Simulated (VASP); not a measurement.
# La6In5Au6 (a cell with a defect) in VASP: single point with PBE

Aim: the single point of La6In5Au6 (a cell with a defect) with PBE.

Everything below comes from runs of VASP 6.6.1. Logs are shortened: lines on timing, memory, paths and dates and some standing lists are left out, and cuts for length are marked.

## (1) The cell of the first run

The cell holds a defect, 17 atoms: a = 7.815 Å, b = 7.815 Å, c = 8.729 Å, α = 90.00°, β = 90.00°, γ = 120.00°.

## (2) Single point, PBE

File INCAR:

```
  ALGO = Normal
  EDIFF = 1E-6
  ENCUT = 400
  GGA = PE
  GGA_COMPAT = F
  ISIF = 2
  ISMEAR = 0
  LASPH = T
  LCHARG = F
  LMAXMIX = 6
  LREAL = F
  LWAVE = F
  NBANDS = 112
  NELM = 200
  PREC = Accurate
  SIGMA = 0.1
```

File KPOINTS:

```
k-points
0
Gamma
  2 2 2
```

File POSCAR:

```
La6In5Au6
1.0
    7.8152513500      0.0000002000      0.0000000000
   -3.9076250000      6.7682066000      0.0000000000
    0.0000000000      0.0000000000      8.7285640000
Au In La
6 5 6
Direct
    0.0035322787      0.0045215817      0.2387225436
    0.3340003515      0.6659279481     -0.0006647142
    0.6648775583      0.3350334883     -0.0006797223
    0.0034666423      0.0044404672      0.7599772425
    0.3270565881      0.6686732841      0.4992666606
    0.6675751852      0.3281199877      0.4993224544
    0.2601810034      0.0040341481     -0.0006591004
    0.7453860788      0.7463609121     -0.0006718173
    0.0029986753      0.2611733217     -0.0006923246
    0.2320615975     -0.0010081026      0.4993562515
   -0.0021536199      0.2330627733      0.4993562515
    0.5880081615     -0.0047531229      0.2551951272
    0.4185122300      0.4195323938      0.2611161469
   -0.0058458827      0.5889592675      0.2553046526
    0.5879578903     -0.0048321689      0.7433680958
    0.4184983204      0.4195539652      0.7374948502
   -0.0058124009      0.5889509935      0.7433686687
```

Potentials or basis: VASP PAW PBE potentials, release 64 (Au, In_d, La).

Run with:

```
$ cat potpaw_PBE.64/Au/POTCAR potpaw_PBE.64/In_d/POTCAR potpaw_PBE.64/La/POTCAR > POTCAR
$ mpirun -np 1 vasp_std > vasp.out
```

OUTCAR:

```text
EDIFF = 1E-6
   ENCUT = 400
   GGA = PE
   ISIF = 2
   ISMEAR = 0
   LASPH = T
   LREAL = F
   NELM = 200
   PREC = Accurate

 ion  position               nearest neighbor table
   1  0.004  0.005  0.239-   7 2.90   9 2.90   8 2.90  10 2.91  11 2.91  14 3.21  12 3.22  13 3.25

   2  0.334  0.666  0.999-   9 2.92   8 2.95   7 2.97  12 3.23  15 3.23  13 3.26  16 3.26  17 3.29
                            14 3.29
   3  0.665  0.335  0.999-   7 2.92   8 2.95   9 2.97  17 3.23  14 3.23  13 3.26  16 3.26  12 3.29
                            15 3.29
   4  0.003  0.004  0.760-   7 2.90   9 2.90   8 2.90  10 2.91  11 2.91  17 3.21  15 3.21  16 3.25
[... 13 lines left out ...]
  11  0.998  0.233  0.499-   1 2.91   4 2.91   6 3.02   5 3.07  10 3.17  15 3.51  12 3.51  17 3.51
                            14 3.52  16 3.53  13 3.53
  12  0.588  0.995  0.255-   5 3.16   6 3.17   1 3.22   2 3.23   3 3.29   7 3.43  11 3.51  10 3.52
                             8 3.56   9 3.62
  13  0.419  0.420  0.261-   6 3.16   5 3.16   1 3.25   3 3.26   2 3.26   8 3.43  10 3.53  11 3.53
                             7 3.64   9 3.64
  14  0.994  0.589  0.255-   6 3.16   5 3.17   1 3.21   3 3.23   2 3.29   9 3.43  10 3.51  11 3.52
                             8 3.56   7 3.62
  15  0.588  0.995  0.743-   5 3.16   6 3.17   4 3.21   2 3.23   3 3.29   7 3.43  11 3.51  10 3.52
                             8 3.56   9 3.62
  16  0.418  0.420  0.737-   6 3.16   5 3.16   4 3.25   2 3.26   3 3.26   8 3.43  10 3.53  11 3.53
                             9 3.64   7 3.64
  17  0.994  0.589  0.743-   6 3.16   5 3.17   4 3.21   3 3.23   2 3.29   9 3.43  10 3.51  11 3.51
                             8 3.56   7 3.62

  LATTYP: Found a hexagonal cell.
 ALAT       =     7.8152513500
 C/A-ratio  =     1.1168628633

  Lattice vectors:

 A1 = (   7.8152513500,   0.0000002000,   0.0000000000)
 A2 = (  -3.9076250000,   6.7682066000,   0.0000000000)
 A3 = (   0.0000000000,   0.0000000000,   8.7285640000)

Analysis of symmetry for initial positions (statically):
=====================================================================
 Subroutine PRICEL returns:
 Original cell was already a primitive cell.

 Routine SETGRP: Setting up the symmetry group for a
 hexagonal supercell.

 Subroutine GETGRP returns: Found  1 space group operations
 (whereof  1 operations were pure point group operations)
 out of a pool of 24 trial point group operations.

The static configuration has the point symmetry C_1 .

Analysis of symmetry for dynamics (positions and initial velocities):
=====================================================================
 Subroutine PRICEL returns:
 Original cell was already a primitive cell.

 Routine SETGRP: Setting up the symmetry group for a
[... 129 lines left out ...]
   PSTRESS=    0.0 pullay stress
   NELECT =     197.0000    total number of electrons
   NUPDOWN=      -1.0000    fix difference up-down
   EMIN   =  10.00;   EMAX   =-10.00  energy-range for DOS
   EFERMI =   0.00;   METHOD = LEGACY
   ISMEAR =     0;   SIGMA  =   0.10  broadening in eV -4-tet -1-fermi 0-gaus
   EFERMI_NEDOS =   21; number of points for ismear=-14 and -15
   IALGO  =     38    algorithm
   IMIX   =      4    mixing-type and parameters
     AMIX     =   0.40;   BMIX     =  1.00
     AMIX_MAG =   1.60;   BMIX_MAG =  1.00
  volume/ion in A,a.u.               =      27.16       183.28
  Fermi-wavevector in a.u.,A,eV,Ry     =   1.232472  2.329035 20.667081  1.518988
  Thomas-Fermi vector in A             =   2.367241
   LORBIT       =      0    0 simple, 1 ext, 2 COOP (PROOUT), +10 PAW based schemes
   GGA     = PE    functional components
   LHFCALC =     F    Hartree Fock is set to
   AEXX    =    0.0000 exact exchange contribution
   IVDW    =     0    specifies the selected vdW correction
   LEPSILON=     F    determine dielectric tensor
   LRPA    =     F    only Hartree local field effects (RPA)
 non-spin polarized calculation
 Gauss-broadening in eV      SIGMA  =   0.10
  energy-cutoff  :      400.00
  volume of cell :      461.70
 maximum number of plane-waves:      8410
 NGX is ok and might be reduce to    54
   NGX = 25   NGY = 25   NGZ = 29

 number of electron     196.9999966 magnetization

 Free energy of the ion-electron system (eV)
  ---------------------------------------------------
  ext. energy  EPLUGINS =         0.00000000
  ---------------------------------------------------
  free energy    TOTEN  =       -73.49618595 eV

  energy without entropy =      -73.45024100  energy(sigma->0) =      -73.47321347

 E-fermi :   8.0455     XC(G=0): -10.3535

 val. band max:        8.0027981368   @ k =   0.5000   0.5000   0.5000
 cond. band min:       8.0456076850   @ k =   0.0000   0.0000   0.5000
 fundamental gap:      0.0428095483
 Fermi energy:         8.0455459075

 k-point     1 :       0.0000    0.0000    0.0000
  band No.  band energies     occupation
      1     -24.9875      2.00000
      2     -24.9739      2.00000
      3     -24.9550      2.00000
      4     -24.9451      2.00000
      5     -24.9387      2.00000
      6     -24.9275      2.00000
[... 893 lines left out ...]
    109       9.3282      0.00000
    110       9.3564      0.00000
 [bands above 110 left out]

------------------------ aborting loop because EDIFF is reached ----------------------------------------

  FORCE on cell =-STRESS in cart. coord.  units (eV):
  Direction    XX          YY          ZZ          XY          YZ          ZX
  --------------------------------------------------------------------------------------
  -------------------------------------------------------------------------------------
  Total        1.8210323      1.3850950     -5.4447356     -0.3755520      0.0003650      0.0008935
  in kB        6.3192985      4.8065203    -18.8941785     -1.3032307      0.0012667      0.0031005
  external PRESSURE =      -2.5894532 kB  Pullay stress =       0.0000000 kB

 VOLUME and BASIS-vectors are now :
 -----------------------------------------------------------------------------
  energy-cutoff  :      400.00
  volume of cell :      461.70
      direct lattice vectors                 reciprocal lattice vectors
     7.815251350  0.000000200  0.000000000     0.127954936  0.073874800  0.000000000
    -3.907625000  6.768206600  0.000000000    -0.000000004  0.147749625  0.000000000
     0.000000000  0.000000000  8.728564000     0.000000000  0.000000000  0.114566382

 POSITION                                       TOTAL-FORCE (eV/Angst)
 -----------------------------------------------------------------------------------
      0.00994      0.03060      2.08371        -0.002739     -0.003032      0.009064
      0.00810      4.50714      8.72276         0.003313      0.000395     -0.000254
      3.88700      2.26758      8.72263         0.000167      0.002645     -0.000533
      0.00974      0.03005      6.63351        -0.002035     -0.002186     -0.010371
     -0.05690      4.52572      4.35788         0.003954      0.000982      0.000851
      3.93510      2.22078      4.35837         0.000421      0.002837      0.000366
[... 9 lines left out ...]
      1.63121      2.83963      6.43727        -0.001868     -0.002909     -0.001052
      5.46843      3.98614      6.48854        -0.005269      0.003990      0.006554
 -----------------------------------------------------------------------------------
    total drift:                               -0.000421      0.000989     -0.001220

  FREE ENERGIE OF THE ION-ELECTRON SYSTEM (eV)
  ---------------------------------------------------
  free  energy   TOTEN  =       -73.4961859504 eV

  energy  without entropy=      -73.4502409955  energy(sigma->0) =      -73.47321347
```

OSZICAR:

```text
N       E                     dE             d eps       ncg     rms          rms(c)
DAV:   1     0.229536763764E+04    0.22954E+04   -0.64727E+04  1792   0.213E+03
DAV:   2     0.710816127701E+03   -0.15846E+04   -0.15307E+04  1920   0.525E+02
DAV:   3     0.135290811699E+03   -0.57553E+03   -0.56414E+03  2424   0.296E+02
DAV:   4    -0.330542668487E+02   -0.16835E+03   -0.16242E+03  2912   0.129E+02
DAV:   5    -0.736831067198E+02   -0.40629E+02   -0.39789E+02  3392   0.668E+01    0.209E+01
DAV:   6    -0.741679348135E+02   -0.48483E+00   -0.18924E+02  3152   0.493E+01    0.155E+01
DAV:   7    -0.736341722397E+02    0.53376E+00   -0.23317E+01  3128   0.213E+01    0.587E+00
DAV:   8    -0.734777158404E+02    0.15646E+00   -0.55097E+00  3032   0.909E+00    0.214E+00
DAV:   9    -0.734964501507E+02   -0.18734E-01   -0.79167E-01  3184   0.394E+00    0.124E+00
DAV:  10    -0.734969680382E+02   -0.51789E-03   -0.15263E-01  3576   0.184E+00    0.794E-01
DAV:  11    -0.734953567685E+02    0.16113E-02   -0.54576E-02  3400   0.109E+00    0.275E-01
DAV:  12    -0.734960018836E+02   -0.64512E-03   -0.74322E-03  3320   0.426E-01    0.635E-02
DAV:  13    -0.734961251677E+02   -0.12328E-03   -0.18244E-03  3496   0.188E-01    0.398E-02
DAV:  14    -0.734961662768E+02   -0.41109E-04   -0.44767E-04  3528   0.868E-02    0.266E-02
DAV:  15    -0.734961787249E+02   -0.12448E-04   -0.14843E-04  3176   0.543E-02    0.630E-03
DAV:  16    -0.734961841112E+02   -0.53864E-05   -0.38306E-05  2280   0.251E-02    0.334E-03
DAV:  17    -0.734961854399E+02   -0.13287E-05   -0.11045E-05  1472   0.143E-02    0.139E-03
DAV:  18    -0.734961859504E+02   -0.51047E-06   -0.39251E-06  1472   0.973E-03
   1 F= -.73496186E+02 E0= -.73473213E+02  d E =-.459450E-01
```

It took 20 min on 1 thread of Intel Xeon 8259CL, shared host; peak memory 0.53 GiB.

What came out:

```
Free energy            : -73.4962 eV
Pressure               : -0.3 GPa
Largest force          : 0.011 eV/Å
Band gap on the k mesh : zero (an odd number of electrons rules out a gap without spin polarisation)
```

Forces on the atoms (eV/Å):
```
Au  -0.003 -0.003  0.009
Au   0.003  0.000  0.000
Au   0.000  0.003 -0.001
Au  -0.002 -0.002 -0.010
Au   0.004  0.001  0.001
Au   0.000  0.003  0.000
In  -0.008  0.000 -0.001
In   0.001  0.003  0.000
In   0.005 -0.006  0.000
In   0.007 -0.002 -0.001
In  -0.001  0.004 -0.001
La   0.004 -0.003 -0.004
La  -0.003 -0.002  0.002
La  -0.004  0.004 -0.007
La   0.004 -0.002  0.006
La  -0.002 -0.003 -0.001
La  -0.005  0.004  0.007
```

Caveat: the k points lie up to 0.46 Å⁻¹ apart, too coarse for converged energies and pressures of a metal; spin-orbit coupling is left out, which moves the levels of the heavy elements.

The gap in the log of VASP goes by the Fermi energy; the results here count the filled bands.